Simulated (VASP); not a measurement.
# MoWSe4 in VASP: work function with PBE

Aim: the work function of MoWSe4 with PBE.

All numbers are computed with VASP 6.6.1; they aren't measurements. Logs are shortened: lines on timing, memory, paths and dates and some standing lists are left out, and cuts for length are marked.

## (1) The cell of the first run

The cell holds a slab with vacuum, 12 atoms: a = 3.319 Å, b = 3.319 Å, c = 47.926 Å, α = 90.00°, β = 90.00°, γ = 60.01°.

## (2) Work function, PBE (the (0 0 1) slab of MoWSe4, cut from the database cell, not relaxed)

File INCAR:

```
PREC = Accurate ; ENCUT = 520
EDIFF = 1E-7 ; ISMEAR = 0
SIGMA = 0.05 ; LREAL = F
LASPH = T ; NELM = 60
ALGO = Normal ; ISIF = 2
LWAVE = F ; LCHARG = T
LDIPOL = T ; IDIPOL = 3
DIPOL = 0.5 0.5 0.500 ; GGA = PE
LELF = T ; LVHAR = T
LVACPOTAV = T
```

File KPOINTS:

```
regular mesh
0
Gamma
  9 9 1
```

File POSCAR:

```
MoWSe4
1.0
    3.3192344970      0.0000000000      0.0000000000
    1.6591574455      2.8748068139      0.0000000000
    0.0000000000      0.0000000000     47.9259911599
Se W Mo
8 2 2
Direct
    0.6669337952      0.6669337952      0.1564912862
    0.6669939851      0.6669939851      0.2258644702
    0.3352893796      0.3352893796      0.2994593058
    0.3353044783      0.3353044783      0.3684682240
    0.6678221349      0.6678221349      0.6315317760
    0.6678823248      0.6678823248      0.7009049600
    0.3361777193      0.3361777193      0.7744997956
    0.3361928180      0.3361928180      0.8435087138
    0.3335563235      0.3335563235      0.1911689332
    0.3344446631      0.3344446631      0.6662094230
    0.6686148060      0.6686148060      0.3339862414
    0.6695031457      0.6695031457      0.8090267312
```

Potentials or basis: VASP PAW PBE potentials, release 64 (Se, W_sv, Mo_sv).

Started as:

```bash
> cat potpaw_PBE.64/Se/POTCAR potpaw_PBE.64/W_sv/POTCAR potpaw_PBE.64/Mo_sv/POTCAR > POTCAR
> mpirun -np 1 vasp_std > vasp.out
```

OUTCAR:

```text
PREC = Accurate
   ENCUT = 520
   EDIFF = 1E-7
   ISMEAR = 0
   LREAL = F
   LASPH = T
   NELM = 60
   ISIF = 2
   GGA = PE

 ion  position               nearest neighbor table
   1  0.667  0.667  0.156-   9 2.54   9 2.54   9 2.54
   2  0.667  0.667  0.226-   9 2.54   9 2.54   9 2.54
   3  0.335  0.335  0.299-  11 2.53  11 2.53  11 2.53
   4  0.335  0.335  0.368-  11 2.53  11 2.53  11 2.53
   5  0.668  0.668  0.632-  10 2.54  10 2.54  10 2.54
   6  0.668  0.668  0.701-  10 2.54  10 2.54  10 2.54
   7  0.336  0.336  0.774-  12 2.53  12 2.53  12 2.53
   8  0.336  0.336  0.844-  12 2.53  12 2.53  12 2.53
   9  0.334  0.334  0.191-   1 2.54   1 2.54   1 2.54   2 2.54   2 2.54   2 2.54
  10  0.334  0.334  0.666-   5 2.54   5 2.54   5 2.54   6 2.54   6 2.54   6 2.54
  11  0.669  0.669  0.334-   4 2.53   4 2.53   4 2.53   3 2.53   3 2.53   3 2.53
  12  0.670  0.670  0.809-   8 2.53   8 2.53   8 2.53   7 2.53   7 2.53   7 2.53

  LATTYP: Found a base centered orthorhombic cell.
 ALAT       =     3.3196942682
 B/A-ratio  =     1.7317309526
 C/A-ratio  =    14.4368689669

  Lattice vectors:

 A1 = (  -1.6591574455,  -2.8748068139,   0.0000000000)
 A2 = (   3.3192344970,   0.0000000000,   0.0000000000)
 A3 = (   0.0000000000,   0.0000000000,  47.9259911599)

Analysis of symmetry for initial positions (statically):
=====================================================================
 Subroutine PRICEL returns:
 Original cell was already a primitive cell.

 Routine SETGRP: Setting up the symmetry group for a
 base centered orthorhombic supercell.

 Subroutine GETGRP returns: Found  2 space group operations
 (whereof  2 operations were pure point group operations)
 out of a pool of  8 trial point group operations.

The static configuration has the point symmetry C_1h.

Analysis of symmetry for dynamics (positions and initial velocities):
=====================================================================
 Subroutine PRICEL returns:
 Original cell was already a primitive cell.

 Routine SETGRP: Setting up the symmetry group for a
 base centered orthorhombic supercell.

 Subroutine GETGRP returns: Found  2 space group operations
 (whereof  2 operations were pure point group operations)
 out of a pool of  8 trial point group operations.

The dynamic configuration has the point symmetry C_1h.

 Subroutine INISYM returns: Found  2 space group operations
[... 126 lines left out ...]
   PSTRESS=    0.0 pullay stress
   NELECT =     104.0000    total number of electrons
   NUPDOWN=      -1.0000    fix difference up-down
   EMIN   =  10.00;   EMAX   =-10.00  energy-range for DOS
   EFERMI =   0.00;   METHOD = LEGACY
   ISMEAR =     0;   SIGMA  =   0.05  broadening in eV -4-tet -1-fermi 0-gaus
   EFERMI_NEDOS =   21; number of points for ismear=-14 and -15
   IALGO  =     38    algorithm
   IMIX   =      4    mixing-type and parameters
     AMIX     =   0.40;   BMIX     =  1.00
     AMIX_MAG =   1.60;   BMIX_MAG =  1.00
  volume/ion in A,a.u.               =      38.11       257.18
  Fermi-wavevector in a.u.,A,eV,Ry     =   0.999264  1.888334 13.585793  0.998528
  Thomas-Fermi vector in A             =   2.131542
   LORBIT       =      0    0 simple, 1 ext, 2 COOP (PROOUT), +10 PAW based schemes
   GGA     = PE    functional components
   LHFCALC =     F    Hartree Fock is set to
   AEXX    =    0.0000 exact exchange contribution
   IVDW    =     0    specifies the selected vdW correction
   LEPSILON=     F    determine dielectric tensor
   LRPA    =     F    only Hartree local field effects (RPA)
 non-spin polarized calculation
 Gauss-broadening in eV      SIGMA  =   0.05
  energy-cutoff  :      520.00
  volume of cell :      457.32
 maximum number of plane-waves:     12364
 NGX is ok and might be reduce to    28
   NGX = 13   NGY = 13   NGZ =179

 dipolmoment           0.000000      0.000000     -0.003957 electrons x Angstroem

 number of electron     104.0000002 magnetization

 dipolmoment           0.000000      0.000000      0.002712 electrons x Angstroem

 Free energy of the ion-electron system (eV)
  ---------------------------------------------------
  ext. energy  EPLUGINS =         0.00000000
  ---------------------------------------------------
  free energy    TOTEN  =       -83.19043361 eV

  energy without entropy =      -83.19043361  energy(sigma->0) =      -83.19043361

 E-fermi :   1.2134     XC(G=0):  -6.2226

 val. band max:        0.8381552968   @ k =  -0.3333   0.3333   0.0000
 cond. band min:       2.0369710393   @ k =  -0.3333   0.3333   0.0000
 fundamental gap:      1.1988157426
 Fermi energy:         1.2134116293

 k-point     1 :       0.0000    0.0000    0.0000
  band No.  band energies     occupation
      1     -73.2385      2.00000
      2     -73.2128      2.00000
      3     -60.2109      2.00000
      4     -60.1851      2.00000
      5     -37.4643      2.00000
      6     -37.4386      2.00000
[... 1549 lines left out ...]
     61       4.0322      0.00000
     62       4.0580      0.00000

 [... further k-points ...]
[... 5 lines left out ...]
  --------------------------------------------------------------------------------------
  -------------------------------------------------------------------------------------
  Total        1.8517009      1.8347120      4.4653374      0.0147182     -0.0084295     -0.0145976
  in kB        6.4872959      6.4277767     15.6439765      0.0515642     -0.0295320     -0.0511417
  external PRESSURE =       9.5196830 kB  Pullay stress =       0.0000000 kB

 VOLUME and BASIS-vectors are now :
 -----------------------------------------------------------------------------
  energy-cutoff  :      520.00
  volume of cell :      457.32
      direct lattice vectors                 reciprocal lattice vectors
     3.319234497  0.000000000  0.000000000     0.301274285 -0.173876544  0.000000000
     1.659157445  2.874806814  0.000000000     0.000000000  0.347849461  0.000000000
     0.000000000  0.000000000 47.925991160     0.000000000  0.000000000  0.020865505

 POSITION                                       TOTAL-FORCE (eV/Angst)
 -----------------------------------------------------------------------------------
      3.32026      1.91731      7.50000        -0.001574     -0.000909     -0.333733
      3.32056      1.91748     10.82478        -0.003816     -0.002204      0.297653
      1.66920      0.96389     14.35188        -0.001224     -0.000707     -0.248266
      1.66928      0.96394     17.65920        -0.001511     -0.000873      0.302268
      3.32468      1.91986     30.26679        -0.001575     -0.000909     -0.333567
      3.32498      1.92003     33.59156        -0.003819     -0.002206      0.297529
      1.67362      0.96645     37.11867        -0.001237     -0.000714     -0.248380
      1.67370      0.96649     40.42599        -0.001526     -0.000881      0.302441
      1.66057      0.95891      9.16196         0.005864      0.003386     -0.007040
      1.66500      0.96146     31.92875         0.005861      0.003384     -0.007116
      3.32863      1.92214     16.00662         0.002288      0.001321     -0.010916
      3.33305      1.92469     38.77341         0.002270      0.001311     -0.010873
 -----------------------------------------------------------------------------------
    total drift:                               -0.000058     -0.000033     -0.000905

  FREE ENERGIE OF THE ION-ELECTRON SYSTEM (eV)
  ---------------------------------------------------
  free  energy   TOTEN  =       -83.1904336058 eV

  energy  without entropy=      -83.1904336058  energy(sigma->0) =      -83.19043361

 vacuum level on the upper side and lower side of the slab         5.990         5.938
```

stdout:

```text
POSCAR found type information on POSCAR SeW Mo
 POSCAR found :  3 types and      12 ions
 scaLAPACK will be used
 LDA part: xc-table for (Slater+PW92), standard interpolation
 POSCAR, INCAR and KPOINTS ok, starting setup
 FFT: planning ... GRIDC
 FFT: planning ... GRID_SOFT
 FFT: planning ... GRID
 WAVECAR not read
 entering main loop
 -----------------------------------------------------------------------------
|                                                                             |
|           W    W    AA    RRRRR   N    N  II  N    N   GGGG   !!!           |
|           W    W   A  A   R    R  NN   N  II  NN   N  G    G  !!!           |
|           W    W  A    A  R    R  N N  N  II  N N  N  G       !!!           |
|           W WW W  AAAAAA  RRRRR   N  N N  II  N  N N  G  GGG   !            |
|           WW  WW  A    A  R   R   N   NN  II  N   NN  G    G                |
|           W    W  A    A  R    R  N    N  II  N    N   GGGG   !!!           |
|                                                                             |
|     Did not find any points to average over, which means that no vacuum     |
|     field-free region was found. Please increase the size of  your cell     |
|     in the dimension of the dipole correction to obtain accurate            |
|     workfunction values.                                                    |
|                                                                             |
 -----------------------------------------------------------------------------
```

Wall time 26 min (1 thread of Intel Xeon Platinum 8375C at 2.90GHz (Ice Lake), shared host); peak memory 0.99 GiB.

What came out:

```
Free energy                            : -83.1904 eV
Largest force                          : 0.334 eV/Å
Band gap on the k mesh                 : 1.20 eV, direct
Ionisation potential of the upper face : 5.15 eV
```

Forces on the atoms (eV/Å):
```
Se  -0.002 -0.001 -0.334
Se  -0.004 -0.002  0.298
Se  -0.001 -0.001 -0.248
Se  -0.002 -0.001  0.302
Se  -0.002 -0.001 -0.334
Se  -0.004 -0.002  0.298
Se  -0.001 -0.001 -0.248
Se  -0.002 -0.001  0.302
W    0.006  0.003 -0.007
W    0.006  0.003 -0.007
Mo   0.002  0.001 -0.011
Mo   0.002  0.001 -0.011
```

Caveat: spin-orbit coupling is left out, which moves the levels of the heavy elements.
